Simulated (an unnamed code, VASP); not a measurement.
# Cross-check of AlP between VASP and the unnamed code, part 3 of 3

Aim: how closely do two programs agree when they are given the same cell, functional and k mesh? The cell is taken from a series of runs on this material, whose earlier steps may have relaxed, scaled, displaced or heated it; both programs get it as it stands.

VASP 6.6.1 and the unnamed code.

So far: The starting structure; the unnamed code: zone-centre phonons, PBE, pair 1; VASP: zone-centre phonons, PBE, pair 1; Side by side.

## Step 5: unnamed code: zone-centre phonons, PBE, pair 2

Level of this step: the unnamed code beside VASP: Kohn-Sham DFT, plane waves, PBE (unnamed code).

Second derivatives magnify differences that forces hide, and they need a tight electronic threshold. The cell compared in this pair holds 38.42 Å³, against 37.58 Å³ for the pair before.

The cell is taken from a series of runs on this material, whose earlier steps may have relaxed, scaled, displaced or heated it; both programs get it as it stands.

File input.yaml:

```yaml
crystal:
  lattice:
    - [0.0, 2.6780997236, 2.6780997236]
    - [2.6780997236, 0.0, 2.6780997236]
    - [2.6780997236, 2.6780997236, 0.0]
  atoms:
    - { symbol: Al, position: [0.0, 0.0, 0.0] }
    - { symbol: P, position: [0.75, 0.75, 0.75] }
kpoints:
  mp_grid: { grid: [12, 12, 12] }
hamiltonian:
  xc: pbe
  pseudopotentials: { kind: paw, paw: { folder: soft_1 } }
scf:
  occupations: { method: fixed }
output:
  eigenvalues: true
phonons:
  method: dfpt
  dielectric: true
  rigid_motions: translations
```

Command:

```console
$ dft run input.yaml --threads 4 --pin off --max-ram 10240MiB --backend cpu --events-out ev --progress --plain --runs-dir out
```

Numbers of over 12 decimals in the logs are rounded to 6 here.

What it wrote:

```text
[...]
Crystal: 2 atoms, lattice volume = 38.416 Å³
Basis set: ecut = 420 eV, 749 PW (Γ), exchange–correlation on 54×54×54 points (8 copies of the dense FFT grid, shifted against one another)
Bands: 8, of which v1, the nominal top of the filled ones, is band 4 counted from 1 (3 counted from 0)
Symmetry: 24 space group operations
k-points: 280 of 1728 (irreducible under 4 space group operations, time reversal used)
[...]
optical modes at Γ + LO–TO along q̂ = [1.0000, 0.0000, 0.0000]:
      ω (cm⁻¹)  modes    IR ((D/Å)²/amu)
[...]
optical modes at Γ + LO–TO along q̂ = [0.0000, 1.0000, 0.0000]:
      ω (cm⁻¹)  modes    IR ((D/Å)²/amu)
        471.14      2            15.4179
        524.61      1             7.7090
  optical modes at Γ + LO–TO along q̂ = [0.0000, 0.0000, 1.0000]:
      ω (cm⁻¹)  modes    IR ((D/Å)²/amu)
        471.14      2            15.4179
        524.61      1             7.7090
[key lines of the parts left out:]
SCF converged after 8 iterations
Free energy (F): -1294.366205 eV
Fermi energy:    5.600744 eV
```

It took 12 s on 4 threads of AMD EPYC 7B13 (Zen 3), shared host; peak memory 0.6 GiB.

## Step 6: VASP: zone-centre phonons, PBE, pair 2

The same cell, functional and mesh now go to VASP, with its own data sets.

File INCAR:

```
SYSTEM = AlP
PREC = Accurate
ENCUT = 500
EDIFF = 1E-08
NELM = 120
ISMEAR = 0
SIGMA = 0.01
LREAL = .FALSE.
ALGO = Normal
GGA = PE
NBANDS = 10
LORBIT = 11
LWAVE = .FALSE.
LCHARG = .FALSE.
ISIF = 2
IBRION = 8
LEPSILON = .TRUE.
LASPH = .TRUE.
GGA_COMPAT = .FALSE.
EFERMI = MIDGAP
KPAR = 2
```

File POSCAR:

```
AlP
1.0
    0.0000000000      2.6780997236      2.6780997236
    2.6780997236      0.0000000000      2.6780997236
    2.6780997236      2.6780997236      0.0000000000
Al P
1 1
Direct
    0.0000000000      0.0000000000      0.0000000000
    0.7500000000      0.7500000000      0.7500000000
```

File KPOINTS:

```
Automatic mesh
0
Gamma
12 12 12
0 0 0
```

Potentials, in the order of the species: Al and P (PBE family, release 64).

Command:

```console
$ mpirun -np 2 vasp_std
```

What it wrote:

```text
[... set-up lines as in an earlier step ...]
 entering main loop
       N       E                     dE             d eps       ncg     rms          rms(c)
DAV:   1     0.116805101333E+02    0.11681E+02   -0.31366E+03  1456   0.596E+02
DAV:   2    -0.988808541778E+01   -0.21569E+02   -0.20876E+02  1882   0.936E+01
DAV:   3    -0.106661571227E+02   -0.77807E+00   -0.77693E+00  1866   0.178E+01
DAV:   4    -0.106719194497E+02   -0.57623E-02   -0.57617E-02  1758   0.179E+00
[...]
DAV:  14    -0.102994606720E+02    0.69412E-07   -0.25714E-08  1570   0.804E-04    0.794E-04
DAV:  15    -0.102994606581E+02    0.13928E-07   -0.28866E-09   770   0.297E-04    0.959E-05
DAV:  16    -0.102994606586E+02   -0.47521E-09   -0.22505E-10   738   0.109E-04
   1 F= -.10299461E+02 E0= -.10299461E+02  d E =0.000000E+00
 Linear response reoptimize wavefunctions to high precision
DAV:   1    -0.102994606589E+02   -0.31730E-09   -0.43762E-11   876   0.459E-05
DAV:   2    -0.102994606589E+02   -0.19554E-10   -0.73619E-12   736   0.200E-05
 Linear response G [H, r] |phi>, progress :
  Direction:   1
[...]
RMM:  11    -0.598933195868E-02    0.25640E-08    0.39826E-09  9630   0.402E-06    0.657E-07
 first order change of Fermi-energy   0.94073E+00
 force on displaced ion       1 direction 1 : -11.745  -0.000  -0.000
 Born effective charge ion    1 direction 1 :   2.193   0.000   0.000
 Linear response progress:
  Degree of freedom:   2/  2
       N       E                     dE             d eps       ncg     rms          rms(c)
RMM:   1    -0.501286643068E-01   -0.50129E-01    0.40601E-02 12957   0.147E+00
RMM:   2    -0.489759823962E-01    0.11527E-02   -0.12111E-03  8666   0.213E-01    0.119E-01
RMM:   3    -0.493172770971E-01   -0.34129E-03   -0.17941E-04  8903   0.615E-02    0.635E-02
RMM:   4    -0.498991361191E-01   -0.58186E-03   -0.11055E-04  8942   0.487E-02    0.159E-02
[...]
RMM:  10    -0.499308015723E-01   -0.13249E-06    0.11005E-08  9992   0.189E-05    0.105E-05
RMM:  11    -0.499308252280E-01   -0.23656E-07   -0.23373E-09  9503   0.905E-06    0.250E-06
RMM:  12    -0.499308267269E-01   -0.14989E-08    0.44646E-09  9175   0.166E-06    0.291E-06
 first order change of Fermi-energy  -0.94046E+00
 force on displaced ion       2 direction 1 : -11.738   0.000   0.000
 Born effective charge ion    2 direction 1 :  -2.195   0.000   0.000
 Born effective charges drift removed
 Linear response finished
```

From OUTCAR (step 6):

```text
  Total        1.9421298      1.9421298      1.9421298     -0.0000000      0.0000000     -0.0000000
  in kB       80.9988039     80.9988039     80.9988039     -0.0000000      0.0000000     -0.0000000
  external PRESSURE =      80.9988039 kB  Pullay stress =       0.0000000 kB

 POSITION                                       TOTAL-FORCE (eV/Angst)
 -----------------------------------------------------------------------------------
      0.00000      0.00000      0.00000        -0.000000      0.000000     -0.000000
      4.01715      4.01715      4.01715         0.000000     -0.000000      0.000000
 -----------------------------------------------------------------------------------
    total drift:                               -0.000000     -0.000000     -0.000000

 MACROSCOPIC STATIC DIELECTRIC TENSOR (including local field effects in DFT)
 ------------------------------------------------------
           8.072191    -0.000000     0.000000
           0.000000     8.072191    -0.000000
           0.000000    -0.000000     8.072191
 ------------------------------------------------------

 MACROSCOPIC STATIC DIELECTRIC TENSOR IONIC CONTRIBUTION
 ------------------------------------------------------
           1.933199    -0.000000    -0.000000
          -0.000000     1.933199    -0.000000
          -0.000000    -0.000000     1.933199
 ------------------------------------------------------

[... 1 part as in an earlier step ...]

[... 1 further part left out ...]
```

## Step 7: Differences

Both answers:

```
                                     quantity  unnamed  VASP  difference
                                        ε∞ xx    8.04   8.07     -0.43 %
                                        ε∞ yy    8.04   8.07     -0.43 %
                                        ε∞ zz    8.04   8.07     -0.43 %
Born charge of Al1 (mean of the diagonal) (e)    2.20   2.20        0.00
 Born charge of P2 (mean of the diagonal) (e)   -2.20  -2.20        0.00
                   optical mode 1 to 3 (cm⁻¹)   471.1  470.6     +0.12 %
```

Modes are paired by rising frequency, not by their patterns, so a pair may set unlike modes beside each other; they are those without the splitting of longitudinal modes.

## Step 8: unnamed code: zone-centre phonons, PBE, pair 3

Second derivatives magnify differences that forces hide, and they need a tight electronic threshold. The cell compared in this pair holds 39.25 Å³, against 38.42 Å³ for the pair before.

The cell is taken from a series of runs on this material, whose earlier steps may have relaxed, scaled, displaced or heated it; both programs get it as it stands.

input.yaml, the sections that differ from step 5:

```yaml
crystal:
  lattice:
    - [0.0, 2.6973672906, 2.6973672906]
    - [2.6973672906, 0.0, 2.6973672906]
    - [2.6973672906, 2.6973672906, 0.0]
  atoms:
    - { symbol: Al, position: [0.0, 0.0, 0.0] }
    - { symbol: P, position: [0.75, 0.75, 0.75] }
# kpoints, hamiltonian, scf, output, phonons: as in step 5
```

Command:

```console
$ dft run input.yaml --threads 4 --pin off --max-ram 10240MiB --backend cpu --events-out ev --progress --plain --runs-dir out
```

What it wrote:

```text
[...]
Crystal: 2 atoms, lattice volume = 39.251 Å³
Basis set: ecut = 420 eV, 749 PW (Γ), exchange–correlation on 54×54×54 points (8 copies of the dense FFT grid, shifted against one another)
Bands: 8, of which v1, the nominal top of the filled ones, is band 4 counted from 1 (3 counted from 0)
Symmetry: 24 space group operations
k-points: 280 of 1728 (irreducible under 4 space group operations, time reversal used)
[...]
optical modes at Γ + LO–TO along q̂ = [1.0000, 0.0000, 0.0000]:
      ω (cm⁻¹)  modes    IR ((D/Å)²/amu)
[...]
optical modes at Γ + LO–TO along q̂ = [0.0000, 1.0000, 0.0000]:
      ω (cm⁻¹)  modes    IR ((D/Å)²/amu)
        459.28      2            15.5929
        513.41      1             7.7964
  optical modes at Γ + LO–TO along q̂ = [0.0000, 0.0000, 1.0000]:
      ω (cm⁻¹)  modes    IR ((D/Å)²/amu)
        459.28      2            15.5929
        513.41      1             7.7964
[key lines of the parts left out:]
SCF converged after 8 iterations
Free energy (F): -1294.402641 eV
Fermi energy:    5.384673 eV
```

Elapsed: 13 s, on 4 threads of AMD EPYC 7B13 (Zen 3), shared host; peak memory 0.64 GiB.

## Step 9: VASP: zone-centre phonons, PBE, pair 3

The same cell, functional and mesh now go to VASP, with its own data sets.

INCAR is that of step 6.

File POSCAR:

```
AlP
1.0
    0.0000000000      2.6973672906      2.6973672906
    2.6973672906      0.0000000000      2.6973672906
    2.6973672906      2.6973672906      0.0000000000
Al P
1 1
Direct
    0.0000000000      0.0000000000      0.0000000000
    0.7500000000      0.7500000000      0.7500000000
```

KPOINTS is that of step 6.

Command:

```console
$ mpirun -np 2 vasp_std
```

What it wrote:

```text
[... set-up lines as in an earlier step ...]
 entering main loop
       N       E                     dE             d eps       ncg     rms          rms(c)
DAV:   1     0.119321973456E+02    0.11932E+02   -0.32033E+03  1464   0.603E+02
DAV:   2    -0.989520656714E+01   -0.21827E+02   -0.20902E+02  1862   0.887E+01
DAV:   3    -0.106930222352E+02   -0.79782E+00   -0.79686E+00  1842   0.180E+01
DAV:   4    -0.106989899891E+02   -0.59678E-02   -0.59672E-02  1748   0.182E+00
[...]
DAV:  14    -0.103354986808E+02    0.61449E-07   -0.24104E-08  1578   0.817E-04    0.110E-03
DAV:  15    -0.103354986610E+02    0.19792E-07   -0.41951E-09   826   0.344E-04    0.198E-04
DAV:  16    -0.103354986592E+02    0.17361E-08   -0.40954E-10   744   0.135E-04
   1 F= -.10335499E+02 E0= -.10335499E+02  d E =0.000000E+00
 Linear response reoptimize wavefunctions to high precision
DAV:   1    -0.103354986592E+02    0.56843E-12   -0.76666E-11   942   0.560E-05
 Linear response G [H, r] |phi>, progress :
  Direction:   1
       N       E                     dE             d eps       ncg     rms
[...]
RMM:  11    -0.592914983907E-02    0.30090E-08   -0.18567E-09  9674   0.434E-06    0.684E-07
 first order change of Fermi-energy   0.93316E+00
 force on displaced ion       1 direction 1 : -11.160   0.000   0.000
 Born effective charge ion    1 direction 1 :   2.206   0.000   0.000
 Linear response progress:
  Degree of freedom:   2/  2
       N       E                     dE             d eps       ncg     rms          rms(c)
RMM:   1    -0.500430070718E-01   -0.50043E-01    0.41622E-02 12992   0.147E+00
RMM:   2    -0.489113828367E-01    0.11316E-02   -0.12235E-03  8666   0.213E-01    0.117E-01
RMM:   3    -0.492416098088E-01   -0.33023E-03   -0.17394E-04  8931   0.604E-02    0.626E-02
RMM:   4    -0.498078172803E-01   -0.56621E-03   -0.10738E-04  8937   0.478E-02    0.155E-02
[...]
RMM:  10    -0.498348053910E-01   -0.13130E-06    0.70910E-09  9997   0.179E-05    0.109E-05
RMM:  11    -0.498348279312E-01   -0.22540E-07   -0.78874E-09  9517   0.848E-06    0.211E-06
RMM:  12    -0.498348290322E-01   -0.11010E-08    0.22401E-09  9300   0.169E-06    0.246E-06
 first order change of Fermi-energy  -0.93290E+00
 force on displaced ion       2 direction 1 : -11.157   0.000   0.000
 Born effective charge ion    2 direction 1 :  -2.208   0.000   0.000
 Born effective charges drift removed
 Linear response finished
```

OUTCAR, selected parts (step 9):

```text
  Total        1.4038769      1.4038769      1.4038769      0.0000000      0.0000000     -0.0000000
  in kB       57.3045814     57.3045814     57.3045814      0.0000000      0.0000000     -0.0000000
  external PRESSURE =      57.3045814 kB  Pullay stress =       0.0000000 kB

 POSITION                                       TOTAL-FORCE (eV/Angst)
 -----------------------------------------------------------------------------------
      0.00000      0.00000      0.00000        -0.000000     -0.000000     -0.000000
      4.04605      4.04605      4.04605         0.000000      0.000000      0.000000
 -----------------------------------------------------------------------------------
    total drift:                               -0.000000     -0.000000     -0.000000

 MACROSCOPIC STATIC DIELECTRIC TENSOR (including local field effects in DFT)
 ------------------------------------------------------
           8.080123     0.000000    -0.000000
          -0.000000     8.080123     0.000000
           0.000000     0.000000     8.080123
 ------------------------------------------------------

 MACROSCOPIC STATIC DIELECTRIC TENSOR IONIC CONTRIBUTION
 ------------------------------------------------------
           2.014250     0.000000     0.000000
           0.000000     2.014250     0.000000
           0.000000     0.000000     2.014250
 ------------------------------------------------------

[... 1 part as in an earlier step ...]

[... 1 further part left out ...]
```

## Step 10: Side by side

Both answers:

```
                                     quantity  unnamed  VASP  difference
                                        ε∞ xx    8.05   8.08     -0.43 %
                                        ε∞ yy    8.05   8.08     -0.43 %
                                        ε∞ zz    8.05   8.08     -0.43 %
Born charge of Al1 (mean of the diagonal) (e)    2.21   2.21        0.00
 Born charge of P2 (mean of the diagonal) (e)   -2.21  -2.21        0.00
                   optical mode 1 to 3 (cm⁻¹)   459.3  458.7     +0.12 %
```

Modes are paired by rising frequency, not by their patterns, so a pair may set unlike modes beside each other; they are those without the splitting of longitudinal modes.

## Step 11: Outcome

| Property | Result |
| --- | --- |
| r.m.s. difference of the optical zone-centre modes, each program's sorted by frequency (zone-centre phonons, PBE, pair 1) | 0.54 cm⁻¹ |
| r.m.s. difference of the optical zone-centre modes, each program's sorted by frequency (zone-centre phonons, PBE, pair 2) | 0.58 cm⁻¹ |
| r.m.s. difference of the optical zone-centre modes, each program's sorted by frequency (zone-centre phonons, PBE, pair 3) | 0.56 cm⁻¹ |

**Reading.** The r.m.s. difference of the optical zone-centre modes, each program's sorted by frequency is 0.54 cm⁻¹ (zone-centre phonons, PBE, pair 1). 1 further pair of this series is not shown here. Such differences can come from data sets, numerical settings and the points named under the comparisons, not from the functional's error against experiment.

[Lines on the potential files, build, host, timing and source positions are cut from VASP's logs without a mark.]

[Logs are printed without paths, hosts, clocks, repeated set-up lines and the standing remarks that a program may print on its own settings, such as how far it seeks lower states.]

[Hosts, paths, dates, database ids (printed as entryN), source tags and the programs' standing remarks are cut or masked in the printed files.]

[VASP runs that did not converge can be left out without a line of their own.]
